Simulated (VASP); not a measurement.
# TiGa3 (I4/mmm) in VASP: notebook

The runs below take TiGa3 through single point, with PBEsol.

Program: VASP 6.6.1. These are calculated values, not measurements. Logs are shortened: lines on timing, memory, paths and dates and some standing lists are left out, and cuts for length are marked.

## (1) The cell of the first run

The structure is tetragonal, space group I4/mmm (No. 139). Conventional cell: a = 3.746 Å, b = 3.746 Å, c = 8.676 Å, α = 90.00°, β = 90.00°, γ = 90.00°. Ti (site symmetry 4/mmm) has 12 Ga at 2.65 to 2.87 Å within 3.5 Å. Within 3.5 Å of Ga (site symmetry 4/mmm) lie 4 Ti at 2.65 Å and 8 Ga at 2.87 Å. Ga (site symmetry -4m2) has 8 Ga at 2.65 to 2.87 Å and 4 Ti at 2.87 Å within 3.5 Å.

## (2) Single point, PBEsol

Contents of INCAR:

```
  PREC = Accurate
  ENCUT = 500
  EDIFF = 1E-6
  ISMEAR = 0
  SIGMA = 0.1
  LREAL = F
  LASPH = T
  NELM = 120
  ALGO = Normal
  ISIF = 2
  LWAVE = F
  LCHARG = F
  GGA = PS
  NBANDS = 34
  GGA_COMPAT = F
```

Contents of KPOINTS:

```
Automatic mesh
0
Gamma
  16 16 16
```

Contents of POSCAR:

```
TiGa3
1.0
   -1.8727788628      1.8727788628      4.3382061970
    1.8727788628     -1.8727788628      4.3382061970
    1.8727788628      1.8727788628     -4.3382061970
Ti Ga
1 3
Direct
    0.0000000000      0.0000000000      0.0000000000
    0.5000000000      0.5000000000      0.0000000000
    0.7500000000      0.2500000000      0.5000000000
    0.2500000000      0.7500000000      0.5000000000
```

Potentials or basis: VASP PAW PBE potentials, release 64 (Ti_sv, Ga_d).

Launch:

```bash
$ cat potpaw_PBE.64/Ti_sv/POTCAR potpaw_PBE.64/Ga_d/POTCAR > POTCAR
$ mpirun -np 1 vasp_std > vasp.out
```

OUTCAR:

```text
PREC = Accurate
   ENCUT = 500
   EDIFF = 1E-6
   ISMEAR = 0
   LREAL = F
   LASPH = T
   NELM = 120
   ISIF = 2
   GGA = PS

 ion  position               nearest neighbor table
   1  0.000  0.000  0.000-   2 2.65   2 2.65   2 2.65   2 2.65   4 2.87   3 2.87   4 2.87   4 2.87
                             3 2.87   3 2.87   4 2.87   3 2.87
   2  0.500  0.500  0.000-   1 2.65   1 2.65   1 2.65   1 2.65   4 2.87   3 2.87   4 2.87   3 2.87
                             4 2.87   4 2.87   3 2.87   3 2.87
   3  0.750  0.250  0.500-   4 2.65   4 2.65   4 2.65   4 2.65   2 2.87   1 2.87   2 2.87   1 2.87
                             2 2.87   2 2.87   1 2.87   1 2.87
   4  0.250  0.750  0.500-   3 2.65   3 2.65   3 2.65   3 2.65   2 2.87   1 2.87   2 2.87   2 2.87
                             1 2.87   1 2.87   2 2.87   1 2.87

  LATTYP: Found a body centered tetragonal cell.
 ALAT       =     3.7455577256
 C/A-ratio  =     2.3164540583

  Lattice vectors:

 A1 = (  -1.8727788628,   1.8727788628,   4.3382061970)
 A2 = (   1.8727788628,  -1.8727788628,   4.3382061970)
 A3 = (   1.8727788628,   1.8727788628,  -4.3382061970)

Analysis of symmetry for initial positions (statically):
=====================================================================
 Subroutine PRICEL returns:
 Original cell was already a primitive cell.

 Routine SETGRP: Setting up the symmetry group for a
 body centered tetragonal supercell.

 Subroutine GETGRP returns: Found 16 space group operations
 (whereof 16 operations were pure point group operations)
 out of a pool of 16 trial point group operations.

The static configuration has the point symmetry D_4h.

Analysis of symmetry for dynamics (positions and initial velocities):
=====================================================================
 Subroutine PRICEL returns:
 Original cell was already a primitive cell.

 Routine SETGRP: Setting up the symmetry group for a
 body centered tetragonal supercell.

 Subroutine GETGRP returns: Found 16 space group operations
 (whereof 16 operations were pure point group operations)
 out of a pool of 16 trial point group operations.

The dynamic configuration has the point symmetry D_4h.

 Subroutine INISYM returns: Found 16 space group operations
 (whereof 16 operations are pure point group operations),
 and found     1 'primitive' translations

----------------------------------------------------------------------------------------

                                     Primitive cell

  volume of cell :      60.8616

  direct lattice vectors                    reciprocal lattice vectors
    -1.872778863  1.872778863  4.338206197     0.000000000  0.266982936  0.115255010
     1.872778863 -1.872778863  4.338206197     0.266982936  0.000000000  0.115255010
     1.872778863  1.872778863 -4.338206197     0.266982936  0.266982936  0.000000000

  length of vectors
     5.082778211  5.082778211  5.082778211     0.290798222  0.290798222  0.377570890

  position of ions in fractional coordinates (direct lattice)
     0.000000000  0.000000000  0.000000000
     0.500000000  0.500000000  0.000000000
     0.750000000  0.250000000  0.500000000
     0.250000000  0.750000000  0.500000000

  ion indices of the primitive-cell ions
   primitive index   ion index
                 1           1
                 2           2
                 3           3
                 4           4

----------------------------------------------------------------------------------------

 KPOINTS: Automatic mesh

Automatic generation of k-mesh.
 Grid dimensions read from file:
 generate k-points for:   16   16   16

 Generating k-lattice:

  Cartesian coordinates                     Fractional coordinates (reciprocal lattice)
     0.000000000  0.016686434  0.007203438     0.062500000 -0.000000000  0.000000000
     0.016686434  0.000000000  0.007203438    -0.000000000  0.062500000  0.000000000
     0.016686434  0.016686434  0.000000000     0.000000000  0.000000000  0.062500000

  Length of vectors
     0.018174889  0.018174889  0.023598181

  Shift w.r.t. Gamma in fractional coordinates (k-lattice)
     0.000000000  0.000000000  0.000000000

 Subroutine IBZKPT returns following result:
 ===========================================

 Found    349 irreducible k-points:

 Following reciprocal coordinates:
            Coordinates               Weight
  0.000000  0.000000  0.000000      1.000000
  0.062500  0.000000  0.000000      8.000000
  0.125000  0.000000  0.000000      8.000000
  0.187500 -0.000000  0.000000      8.000000
  0.250000  0.000000  0.000000      8.000000
  0.312500 -0.000000  0.000000      8.000000
[... 16 lines left out ...]
 -0.125000  0.062500  0.000000     16.000000
 -0.062500  0.062500  0.000000      4.000000
 [... further k-points ...]
   k-points           NKPTS =    349   k-points in BZ     NKDIM =    349   number of bands    NBANDS=     34
   number of dos      NEDOS =    301   number of ions     NIONS =      4
   total plane-waves  NPLWV =  64000
   dimension x,y,z NGX =    40 NGY =   40 NGZ =   40
   dimension x,y,z NGXF=    80 NGYF=   80 NGZF=   80
   ions per type =               1   3
   NGX,Y,Z   is equivalent  to a cutoff of  13.08, 13.08, 13.08 a.u.
   NGXF,Y,Z  is equivalent  to a cutoff of  26.17, 26.17, 26.17 a.u.
 SYSTEM =  unknown system
   PREC   = accura    normal or accurate (medium, high low for compatibility)
   ISTART =      0    job   : 0-new  1-cont  2-samecut
   ICHARG =      2    charge: 1-file 2-atom 10-const
   ISPIN  =      1    spin polarized calculation?
   LNONCOLLINEAR =      F non collinear calculations
   LSORBIT =      F    spin-orbit coupling
   LASPH  =      T    aspherical Exc in radial PAW
   ENCUT  =  500.0 eV  36.75 Ry    6.06 a.u.   9.27  9.27  9.27*2*pi/ulx,y,z
   NELM   =    120;   NELMIN=  2; NELMDL= -5     # of ELM steps
   EDIFF  = 0.1E-05   stopping-criterion for ELM
   LREAL  =      F    real-space projection
[... 7 lines left out ...]
   TEBEG  =    0.0;   TEEND  =   0.0 temperature during run
   PSTRESS=    0.0 pullay stress
   NELECT =      51.0000    total number of electrons
   NUPDOWN=      -1.0000    fix difference up-down
   EMIN   =  10.00;   EMAX   =-10.00  energy-range for DOS
   EFERMI =   0.00;   METHOD = LEGACY
   ISMEAR =     0;   SIGMA  =   0.10  broadening in eV -4-tet -1-fermi 0-gaus
   EFERMI_NEDOS =   21; number of points for ismear=-14 and -15
   IALGO  =     38    algorithm
   IMIX   =      4    mixing-type and parameters
     AMIX     =   0.40;   BMIX     =  1.00
     AMIX_MAG =   1.60;   BMIX_MAG =  1.00
  volume/ion in A,a.u.               =      15.22       102.68
  Fermi-wavevector in a.u.,A,eV,Ry     =   1.543419  2.916639 32.411011  2.382142
  Thomas-Fermi vector in A             =   2.649084
   LORBIT       =      0    0 simple, 1 ext, 2 COOP (PROOUT), +10 PAW based schemes
   GGA     = PS    functional components
   LHFCALC =     F    Hartree Fock is set to
   AEXX    =    0.0000 exact exchange contribution
   IVDW    =     0    specifies the selected vdW correction
   LEPSILON=     F    determine dielectric tensor
   LRPA    =     F    only Hartree local field effects (RPA)
 non-spin polarized calculation
 Gauss-broadening in eV      SIGMA  =   0.10
  energy-cutoff  :      500.00
  volume of cell :       60.86
 maximum number of plane-waves:      1563
 NGX is ok and might be reduce to    40
   NGX = 19   NGY = 19   NGZ = 19

 number of electron      51.0000007 magnetization

 Free energy of the ion-electron system (eV)
  ---------------------------------------------------
  ext. energy  EPLUGINS =         0.00000000
  ---------------------------------------------------
  free energy    TOTEN  =       -20.13235082 eV

  energy without entropy =      -20.12514252  energy(sigma->0) =      -20.12874667

 E-fermi :   7.8530     XC(G=0): -12.2861

 val. band max:        7.8518021427   @ k =  -0.3125  -0.3750   0.1875
 cond. band min:       7.8625057106   @ k =  -0.3125  -0.4375   0.2500
 fundamental gap:      0.0107035679
 Fermi energy:         7.8530148271

 k-point     1 :       0.0000    0.0000    0.0000
  band No.  band energies     occupation
      1     -48.6144      2.00000
      2     -25.0333      2.00000
      3     -25.0333      2.00000
      4     -24.9566      2.00000
      5      -7.1997      2.00000
      6      -7.0670      2.00000
[... 26 lines left out ...]
     33      11.7824      0.00000
     34      14.4476      0.00000

 k-point     2 :       0.0625    0.0000    0.0000
  band No.  band energies     occupation
      1     -48.6143      2.00000
      2     -25.0348      2.00000
      3     -25.0333      2.00000
      4     -24.9565      2.00000
      5      -7.1933      2.00000
      6      -7.0629      2.00000
[... 26 lines left out ...]
     33      12.4129      0.00000
     34      14.6057      0.00000

 k-point     3 :       0.1250    0.0000    0.0000
  band No.  band energies     occupation
      1     -48.6141      2.00000
      2     -25.0388      2.00000
      3     -25.0332      2.00000
      4     -24.9563      2.00000
      5      -7.1743      2.00000
      6      -7.0510      2.00000
[... 26 lines left out ...]
     33      13.2982      0.00000
     34      14.5235      0.00000

 k-point     4 :       0.1875   -0.0000    0.0000
  band No.  band energies     occupation
      1     -48.6138      2.00000
      2     -25.0449      2.00000
      3     -25.0329      2.00000
      4     -24.9561      2.00000
      5      -7.1432      2.00000
      6      -7.0326      2.00000
[... 26 lines left out ...]
     33      13.8960      0.00000
     34      14.7237      0.00000

 k-point     5 :       0.2500    0.0000    0.0000
  band No.  band energies     occupation
      1     -48.6134      2.00000
      2     -25.0521      2.00000
      3     -25.0327      2.00000
      4     -24.9557      2.00000
      5      -7.1009      2.00000
      6      -7.0106      2.00000
[... 621 lines left out ...]
 k-point    22 :      -0.1875    0.0625    0.0000
  band No.  band energies     occupation
      1     -48.6137      2.00000
      2     -25.0448      2.00000
      3     -25.0343      2.00000
      4     -24.9558      2.00000
      5      -7.1416      2.00000
      6      -7.0223      2.00000
[... 26 lines left out ...]
     33      14.1004      0.00000
     34      14.7337      0.00000

 k-point    23 :      -0.1250    0.0625    0.0000
  band No.  band energies     occupation
      1     -48.6140      2.00000
      2     -25.0388      2.00000
      3     -25.0345      2.00000
      4     -24.9561      2.00000
      5      -7.1703      2.00000
      6      -7.0423      2.00000
[... 26 lines left out ...]
     33      13.5088      0.00000
     34      14.7038      0.00000

 k-point    24 :      -0.0625    0.0625    0.0000
  band No.  band energies     occupation
      1     -48.6142      2.00000
      2     -25.0349      2.00000
      3     -25.0345      2.00000
      4     -24.9564      2.00000
      5      -7.1877      2.00000
      6      -7.0563      2.00000
[... 26 lines left out ...]
     33      12.7286      0.00000
     34      14.9099      0.00000

 [... further k-points ...]
[... 5 lines left out ...]
  --------------------------------------------------------------------------------------
  -------------------------------------------------------------------------------------
  Total        0.0417175      0.0417175      0.0281155      0.0000000      0.0000000      0.0000000
  in kB        1.0982095      1.0982095      0.7401380      0.0000000      0.0000000      0.0000000
  external PRESSURE =       0.9788523 kB  Pullay stress =       0.0000000 kB

 VOLUME and BASIS-vectors are now :
 -----------------------------------------------------------------------------
  energy-cutoff  :      500.00
  volume of cell :       60.86
      direct lattice vectors                 reciprocal lattice vectors
    -1.872778863  1.872778863  4.338206197     0.000000000  0.266982936  0.115255010
     1.872778863 -1.872778863  4.338206197     0.266982936  0.000000000  0.115255010
     1.872778863  1.872778863 -4.338206197     0.266982936  0.266982936  0.000000000

 POSITION                                       TOTAL-FORCE (eV/Angst)
 -----------------------------------------------------------------------------------
      0.00000      0.00000      0.00000         0.000000      0.000000     -0.000000
      0.00000      0.00000      4.33821         0.000000      0.000000     -0.000000
     -0.00000      1.87278      2.16910        -0.000000     -0.000000      0.000000
      1.87278     -0.00000      2.16910         0.000000     -0.000000      0.000000
 -----------------------------------------------------------------------------------
    total drift:                               -0.000000     -0.000000      0.000000

  FREE ENERGIE OF THE ION-ELECTRON SYSTEM (eV)
  ---------------------------------------------------
  free  energy   TOTEN  =       -20.1323508185 eV

  energy  without entropy=      -20.1251425228  energy(sigma->0) =      -20.12874667
```

Wall time 8.8 min (1 thread of Intel Xeon 6975P-C (Granite Rapids), shared host); peak memory 0.67 GiB.

Results:

* Free energy: -20.1324 eV
* Pressure: 0.1 GPa
* Band gap on the k mesh: zero (an odd number of electrons rules out a gap without spin polarisation)

Levels at points of the mesh, in eV from the Fermi level:
```
           k point  band 23  band 24  band 25  band 26  band 27  band 28  band 29  band 30
(0.00, 0.00, 0.00)    -1.31    -1.31    -1.22     0.64     1.16     2.19     2.19     3.23
(0.50, 0.00, 0.00)    -3.94    -1.19    -0.34     0.55     1.69     2.72     2.89     3.18
(0.50, 0.50, 0.00)    -4.22    -3.03    -2.55    -1.10     1.83     2.04     2.58     2.70
(0.50, 0.50, 0.50)    -1.18    -1.18    -0.11     0.94     0.94     1.18     3.29     4.41
```

Caveat: the PAW data sets were made with another functional, which shifts forces and pressure a little.

## (3) Single point, PBEsol (14.76 Å³/atom)

This run uses another cell than the first one, of 14.76 Å³/atom.

Contents of INCAR:

```
SYSTEM = TiGa3
ALGO = Fast ; EDIFF = 1E-6
ENCUT = 520 ; GGA = PS
ISIF = 2 ; ISMEAR = 0
LASPH = .TRUE. ; LCHARG = .FALSE.
LREAL = .FALSE. ; LWAVE = .FALSE.
NBANDS = 34 ; NELM = 60
PREC = Accurate ; SIGMA = 0.1
```

Contents of KPOINTS:

```
k-points
0
G
  16 16 16
  0 0 0
```

Contents of POSCAR:

```
TiGa3
1.0
   -1.8553615069      1.8553615069      4.2874378552
    1.8553615069     -1.8553615069      4.2874378552
    1.8553615069      1.8553615069     -4.2874378552
Ti Ga
1 3
Direct
    0.0000000000      0.0000000000      0.0000000000
    0.5000000000      0.5000000000      0.0000000000
    0.7500000000      0.2500000000      0.5000000000
    0.2500000000      0.7500000000      0.5000000000
```

Potentials or basis: VASP PAW PBE potentials, release 64 (Ti_sv, Ga_d).

Launch:

```bash
$ cat potpaw_PBE.64/Ti_sv/POTCAR potpaw_PBE.64/Ga_d/POTCAR > POTCAR
$ mpirun -np 1 vasp_std > vasp.out
```

Run time: 67 min. Hardware: 1 thread of AMD EPYC 7R13, shared host; peak memory 0.66 GiB.

It converged, with:

* Free energy: -20.1100 eV
* Pressure: 3.9 GPa
* Band gap on the k mesh: zero (an odd number of electrons rules out a gap without spin polarisation)

Levels at points of the mesh, in eV from the Fermi level:
```csv
k point,band 23,band 24,band 25,band 26,band 27,band 28,band 29,band 30
"(0.00, 0.00, 0.00)",-1.37,-1.37,-1.28,0.81,1.21,2.25,2.25,3.41
"(0.50, 0.00, 0.00)",-4.03,-1.24,-0.35,0.56,1.76,2.82,2.95,3.32
"(0.50, 0.50, 0.00)",-4.35,-3.10,-2.58,-1.14,1.90,2.13,2.73,2.85
"(0.50, 0.50, 0.50)",-1.23,-1.23,-0.10,0.97,0.97,1.23,3.53,4.54
```

Caveat: the cell stands under pressure; the PAW data sets were made with another functional, which shifts forces and pressure a little.
